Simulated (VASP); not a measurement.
# SrC2 (P1) in VASP: notebook

The runs below take SrC2 through single point, with PBEsol.

Program: VASP 6.6.1. These are calculated values, not measurements. Logs are shortened: lines on timing, memory, paths and dates and some standing lists are left out, and cuts for length are marked.

**1. The cell of the first run**

The typed cell holds 3 atoms: a = 3.711 Å, b = 3.711 Å, c = 3.711 Å, α = 85.43°, β = 85.43°, γ = 85.43°.

**2. Single point, PBEsol (all C atoms moved +0.225 Å, as atom 2 along Cartesian [1 1 1])**

INCAR reads:

```
SYSTEM = SrC2
PREC = Accurate
ENCUT = 520
EDIFF = 1E-6
ISMEAR = 0
SIGMA = 0.05
LREAL = .FALSE.
LASPH = .TRUE.
NELM = 100
ALGO = Normal
ISIF = 2
LWAVE = .FALSE.
LCHARG = .TRUE.
GGA = PS
LELF = .TRUE.
LVHAR = .TRUE.
NBANDS = 16
```

KPOINTS reads:

```
regular mesh
0
G
  9 9 9
  0 0 0
```

POSCAR reads:

```
SrC2
1.0
    2.5173255999      1.4533786128      2.3066623887
   -2.5173255999      1.4533786128      2.3066623887
    0.0000000000     -2.9067572255      2.3066623887
Sr C
1 2
Direct
    0.0000000000      0.0000000000      0.0000000000
    0.6510289721      0.5994250752      0.5805367380
    0.4679129721      0.4163090752      0.3974207380
```

Potentials or basis: VASP PAW PBE potentials, release 64 (Sr_sv, C).

Run with:

```bash
> cat potpaw_PBE.64/Sr_sv/POTCAR potpaw_PBE.64/C/POTCAR > POTCAR
> mpirun -np 1 vasp_std > vasp.out
```

OUTCAR:

```text
SYSTEM = SrC2
   PREC = Accurate
   ENCUT = 520
   EDIFF = 1E-6
   ISMEAR = 0
   LREAL = .FALSE.
   LASPH = .TRUE.
   NELM = 100
   ISIF = 2
   GGA = PS

 ion  position               nearest neighbor table
   1  0.000  0.000  0.000-   2 2.70   3 2.81   2 2.81   2 2.89   3 2.96   3 3.03   3 3.11   2 3.11
                             3 3.24   3 3.31   2 3.34   3 3.50   2 3.53   2 3.59
   2  0.651  0.599  0.581-   3 1.27   1 2.70   1 2.81   1 2.89   1 3.11   1 3.34   1 3.53   1 3.59

   3  0.468  0.416  0.397-   2 1.27   1 2.81   1 2.96   1 3.03   1 3.11   1 3.24   1 3.31   1 3.50

  LATTYP: Found a trigonal (rhomboedric) cell.
 ALAT       =     3.7107854887
 COS(alpha) =     0.0795990013

  Lattice vectors:

 A1 = (   2.5173255999,   1.4533786128,   2.3066623887)
 A2 = (  -2.5173255999,   1.4533786128,   2.3066623887)
 A3 = (   0.0000000000,  -2.9067572255,   2.3066623887)

Analysis of symmetry for initial positions (statically):
=====================================================================
 Subroutine PRICEL returns:
 Original cell was already a primitive cell.

 Routine SETGRP: Setting up the symmetry group for a
 trigonal (rhombohedral) supercell.

 Subroutine GETGRP returns: Found  1 space group operations
 (whereof  1 operations were pure point group operations)
 out of a pool of 12 trial point group operations.

The static configuration has the point symmetry C_1 .

Analysis of symmetry for dynamics (positions and initial velocities):
=====================================================================
 Subroutine PRICEL returns:
 Original cell was already a primitive cell.

 Routine SETGRP: Setting up the symmetry group for a
 trigonal (rhombohedral) supercell.

 Subroutine GETGRP returns: Found  1 space group operations
 (whereof  1 operations were pure point group operations)
 out of a pool of 12 trial point group operations.

The dynamic configuration has the point symmetry C_1 .

 Subroutine INISYM returns: Found  1 space group operations
 (whereof  1 operations are pure point group operations),
 and found     1 'primitive' translations

----------------------------------------------------------------------------------------

                                     Primitive cell

  volume of cell :      50.6353

  direct lattice vectors                    reciprocal lattice vectors
     2.517325600  1.453378613  2.306662389     0.198623492  0.114675326  0.144508939
    -2.517325600  1.453378613  2.306662389    -0.198623492  0.114675326  0.144508939
     0.000000000 -2.906757225  2.306662389     0.000000000 -0.229350653  0.144508939

  length of vectors
[... 88 lines left out ...]
   IBRION =     -1    ionic relax: 0-MD 1-quasi-New 2-CG
   NFREE  =      0    steps in history (QN), initial steepest desc. (CG)
   ISIF   =      2    stress and relaxation
   ISYM   =      2    0-nonsym 1-usesym 2-fastsym
   POTIM  = 0.5000    time-step for ionic-motion
   TEBEG  =    0.0;   TEEND  =   0.0 temperature during run
   PSTRESS=    0.0 pullay stress
   NELECT =      18.0000    total number of electrons
   NUPDOWN=      -1.0000    fix difference up-down
   EMIN   =  10.00;   EMAX   =-10.00  energy-range for DOS
   EFERMI =   0.00;   METHOD = LEGACY
   ISMEAR =     0;   SIGMA  =   0.05  broadening in eV -4-tet -1-fermi 0-gaus
   EFERMI_NEDOS =   21; number of points for ismear=-14 and -15
   IALGO  =     38    algorithm
   IMIX   =      4    mixing-type and parameters
     AMIX     =   0.40;   BMIX     =  1.00
     AMIX_MAG =   1.60;   BMIX_MAG =  1.00
  volume/ion in A,a.u.               =      16.88       113.90
  Fermi-wavevector in a.u.,A,eV,Ry     =   1.159706  2.191526 18.298716  1.344918
  Thomas-Fermi vector in A             =   2.296296
   LORBIT       =      0    0 simple, 1 ext, 2 COOP (PROOUT), +10 PAW based schemes
   GGA     = PS    functional components
   LHFCALC =     F    Hartree Fock is set to
   AEXX    =    0.0000 exact exchange contribution
   IVDW    =     0    specifies the selected vdW correction
   LEPSILON=     F    determine dielectric tensor
   LRPA    =     F    only Hartree local field effects (RPA)
 non-spin polarized calculation
 Gauss-broadening in eV      SIGMA  =   0.05
  energy-cutoff  :      520.00
  volume of cell :       50.64
 maximum number of plane-waves:      1388
   NGX = 13   NGY = 13   NGZ = 13

 number of electron      18.0000001 magnetization

 Free energy of the ion-electron system (eV)
  ---------------------------------------------------
  ext. energy  EPLUGINS =         0.00000000
  ---------------------------------------------------
  free energy    TOTEN  =       -20.44627573 eV

  energy without entropy =      -20.44627573  energy(sigma->0) =      -20.44627573

 E-fermi :   2.0686     XC(G=0):  -9.7948

 val. band max:        1.7976946844   @ k =   0.3333  -0.3333   0.4444
 cond. band min:       3.4729907822   @ k =   0.0000   0.0000   0.0000
 fundamental gap:      1.6752960978
 Fermi energy:         2.0685585919

 k-point     1 :       0.0000    0.0000    0.0000
  band No.  band energies     occupation
      1     -32.0297      2.00000
      2     -13.9457      2.00000
      3     -13.9324      2.00000
      4     -13.8420      2.00000
      5     -10.9439      2.00000
      6      -0.6958      2.00000
[... 433 lines left out ...]
      3     -13.9344      2.00000
      4     -13.8428      2.00000
      5     -10.5407      2.00000
      6      -2.3481      2.00000
[... 8 lines left out ...]
     15       9.7152      0.00000
     16      10.0617      0.00000

 [... further k-points ...]

------------------------ aborting loop because EDIFF is reached ----------------------------------------

  FORCE on cell =-STRESS in cart. coord.  units (eV):
  Direction    XX          YY          ZZ          XY          YZ          ZX
  --------------------------------------------------------------------------------------
  -------------------------------------------------------------------------------------
  Total       -0.6962497     -0.5929837     -0.3756123      0.0642636      0.0049100     -0.0611048
  in kB      -22.0303897    -18.7628970    -11.8849382      2.0333973      0.1553589     -1.9334472
  external PRESSURE =     -17.5594083 kB  Pullay stress =       0.0000000 kB

 VOLUME and BASIS-vectors are now :
 -----------------------------------------------------------------------------
  energy-cutoff  :      520.00
  volume of cell :       50.64
      direct lattice vectors                 reciprocal lattice vectors
     2.517325600  1.453378613  2.306662389     0.198623492  0.114675326  0.144508939
    -2.517325600  1.453378613  2.306662389    -0.198623492  0.114675326  0.144508939
     0.000000000 -2.906757225  2.306662389     0.000000000 -0.229350653  0.144508939

 POSITION                                       TOTAL-FORCE (eV/Angst)
 -----------------------------------------------------------------------------------
      0.00000      0.00000      0.00000         0.131416      0.145691      0.379583
      0.12990      0.12990      4.22348        -0.055692     -0.090867     -0.206485
      0.12990      0.12990      2.95632        -0.075723     -0.054824     -0.173098
 -----------------------------------------------------------------------------------
    total drift:                               -0.000084     -0.000092      0.000062

  FREE ENERGIE OF THE ION-ELECTRON SYSTEM (eV)
  ---------------------------------------------------
  free  energy   TOTEN  =       -20.4462757312 eV

  energy  without entropy=      -20.4462757312  energy(sigma->0) =      -20.44627573
```

OSZICAR:

```text
N       E                     dE             d eps       ncg     rms          rms(c)
DAV:   1     0.609904947969E+02    0.60990E+02   -0.90101E+03 11696   0.105E+03
DAV:   2    -0.194287082136E+02   -0.80419E+02   -0.76666E+02 16064   0.204E+02
DAV:   3    -0.229289049367E+02   -0.35002E+01   -0.34904E+01 17312   0.383E+01
DAV:   4    -0.229933381298E+02   -0.64433E-01   -0.64422E-01 16056   0.472E+00
DAV:   5    -0.229942259728E+02   -0.88784E-03   -0.88783E-03 16456   0.463E-01    0.141E+01
DAV:   6    -0.206202586380E+02    0.23740E+01   -0.40099E+00 15072   0.125E+01    0.111E+01
DAV:   7    -0.204493323004E+02    0.17093E+00   -0.14453E+00 16280   0.678E+00    0.731E+00
DAV:   8    -0.204645263032E+02   -0.15194E-01   -0.29192E-01 14896   0.292E+00    0.163E+00
DAV:   9    -0.204456223594E+02    0.18904E-01   -0.65761E-02 15304   0.130E+00    0.289E-01
DAV:  10    -0.204462943709E+02   -0.67201E-03   -0.47772E-03 15464   0.357E-01    0.275E-01
DAV:  11    -0.204462677391E+02    0.26632E-04   -0.50971E-04 15792   0.134E-01    0.614E-02
DAV:  12    -0.204462750886E+02   -0.73495E-05   -0.44050E-05 15304   0.441E-02    0.165E-02
DAV:  13    -0.204462757312E+02   -0.64264E-06   -0.39579E-06 16184   0.120E-02
   1 F= -.20446276E+02 E0= -.20446276E+02  d E =-.255363E-16
```

Run time: 96 s. Hardware: 1 thread of Intel Xeon 6975P-C (Granite Rapids), shared host; peak memory 0.39 GiB.

What came out:

* Free energy: -20.4463 eV
* Pressure: -1.8 GPa
* Largest force: 0.427 eV/Å
* Band gap on the k mesh: 1.68 eV (least direct gap 2.47 eV)

Forces on the atoms (eV/Å):
```
Sr   0.131  0.146  0.380
C   -0.056 -0.091 -0.206
C   -0.076 -0.055 -0.173
```

Caveat: the cell differs from its parent crystal (all C atoms moved +0.225 Å, as atom 2 along Cartesian [1 1 1]); the PAW data sets were made with another functional, which shifts forces and pressure a little.

**3. Single point, PBEsol (all C atoms moved -0.150 Å, as atom 2 along Cartesian [1 1 1])**

INCAR reads:

```
SYSTEM = SrC2
PREC     = Accurate       ! precision mode
ENCUT    = 520            ! plane-wave cutoff, eV
EDIFF    = 1E-6           ! SCF threshold, eV
ISMEAR   = 0              ! smearing method
SIGMA    = 0.05           ! smearing width, eV
LREAL    = .FALSE.        ! projectors in reciprocal space
LASPH    = .TRUE.         ! aspherical terms in the spheres
NELM     = 100            ! most SCF steps
ALGO     = Normal         ! electronic algorithm
ISIF     = 2              ! what is computed and relaxed
LWAVE    = .FALSE.        ! write WAVECAR
LCHARG   = .FALSE.        ! write CHGCAR
GGA      = PS             ! functional
NBANDS   = 16             ! bands
```

KPOINTS is that of step 2.

POSCAR reads:

```
SrC2
1.0
    2.5173255999      1.4533786128      2.3066623887
   -2.5173255999      1.4533786128      2.3066623887
    0.0000000000     -2.9067572255      2.3066623887
Sr C
1 2
Direct
    0.0000000000      0.0000000000      0.0000000000
    0.5519106853      0.5863132832      0.5989055080
    0.3687946853      0.4031972832      0.4157895080
```

Potentials or basis: VASP PAW PBE potentials, release 64 (Sr_sv, C).

Run with:

```bash
> cat potpaw_PBE.64/Sr_sv/POTCAR potpaw_PBE.64/C/POTCAR > POTCAR
> mpirun -np 1 vasp_std > vasp.out
```

Run time: 95 s. Hardware: 1 thread of Intel Xeon 6975P-C (Granite Rapids), shared host; peak memory 0.39 GiB.

It converged, with:

| Property | Result |
| --- | --- |
| Free energy | -20.4696 eV |
| Pressure | -2.2 GPa |
| Largest force | 0.278 eV/Å |
| Band gap on the k mesh | 1.68 eV (least direct gap 2.48 eV) |

Forces on the atoms (eV/Å):
```
Sr  -0.084 -0.088 -0.250
C    0.046  0.036  0.153
C    0.038  0.052  0.096
```

Stress tensor (GPa, compression positive):
```
-2.52  0.09 -0.08
 0.09 -2.38  0.01
-0.08  0.01 -1.67
```

Levels at points of the mesh, in eV from the valence-band top:
| k point | band 7 | band 8 | band 9 | band 10 | band 11 | band 12 |
| --- | --- | --- | --- | --- | --- | --- |
| (0.00, 0.00, 0.00) | -2.40 | -0.82 | -0.80 | 1.68 | 1.78 | 6.16 |

Caveat: the cell differs from its parent crystal (all C atoms moved -0.150 Å, as atom 2 along Cartesian [1 1 1]); the PAW data sets were made with another functional, which shifts forces and pressure a little. A k mesh can miss the band edges.

**4. Single point, PBEsol (all C atoms moved -0.300 Å, as atom 2 along Cartesian [1 1 1])**

INCAR reads:

```
SYSTEM = SrC2
PREC     = Accurate       ! precision mode
ENCUT    = 520            ! plane-wave cutoff, eV
EDIFF    = 1E-6           ! SCF threshold, eV
ISMEAR   = 0              ! smearing method
SIGMA    = 0.05           ! smearing width, eV
LREAL    = .False.        ! projectors in reciprocal space
LASPH    = .True.         ! aspherical terms in the spheres
NELM     = 100            ! most SCF steps
ALGO     = Normal         ! electronic algorithm
ISIF     = 2              ! what is computed and relaxed
LWAVE    = .False.        ! write WAVECAR
LCHARG   = .True.         ! write CHGCAR
GGA      = PS             ! functional
LELF     = .True.         ! ELF
LVHAR    = .True.       
NBANDS   = 16             ! bands
```

KPOINTS reads:

```
regular mesh
0
Gamma
  9 9 9
  0 0 0
```

POSCAR reads:

```
SrC2
1.0
    2.5173255999      1.4533786128      2.3066623887
   -2.5173255999      1.4533786128      2.3066623887
    0.0000000000     -2.9067572255      2.3066623887
Sr C
1 2
Direct
    0.0000000000      0.0000000000      0.0000000000
    0.5122633706      0.5810685664      0.6062530159
    0.3291473706      0.3979525664      0.4231370159
```

Run with:

```bash
> cat potpaw_PBE.64/Sr_sv/POTCAR potpaw_PBE.64/C/POTCAR > POTCAR
> mpirun -np 1 vasp_std > vasp.out
```

It took 93 s on 1 thread of Intel Xeon 6975P-C (Granite Rapids), shared host; peak memory 0.39 GiB.

It converged, with:

| Quantity | Value |
| --- | --- |
| Free energy | -20.4123 eV |
| Pressure | -1.1 GPa |
| Largest force | 0.589 eV/Å |
| Band gap on the k mesh | 1.67 eV (least direct gap 2.47 eV) |

Forces in eV/Å, atoms in the order of the input:
```
Sr  -0.184 -0.218 -0.515
C    0.112  0.078  0.178
C    0.072  0.140  0.336
```

Stress tensor (GPa, compression positive):
```
-1.75  0.36 -0.36
 0.36 -1.17  0.01
-0.36  0.01 -0.52
```

Levels at points of the mesh, in eV from the valence-band top:
```
           k point  band 7  band 8  band 9  band 10  band 11  band 12
(0.00, 0.00, 0.00)   -2.40   -0.88   -0.80     1.67     2.07     6.10
```

Caveat: the cell differs from its parent crystal (all C atoms moved -0.300 Å, as atom 2 along Cartesian [1 1 1]); the PAW data sets were made with another functional, which shifts forces and pressure a little. A k mesh can miss the band edges.

**5. Overview**

```tsv
cell	gap on the mesh (eV)	pressure (GPa)	largest force (eV/Å)
as given, atomic positions A	1.68	-1.8	0.43
as given, atomic positions B	1.68	-2.2	0.28
as given, atomic positions C	1.67	-1.1	0.59
```

Alike in all rows: task single point; level PBEsol; potentials or basis VASP PAW PBE potentials, release 64 (Sr_sv, C); no spin polarisation; k mesh 9 × 9 × 9; cutoff (eV) 520; smearing gaussian 0.05 eV.

Caveats: the PAW data sets were made with another functional, which shifts forces and pressure a little.

Total energies depend on the potentials used, so only differences within one code and one set of settings carry meaning.
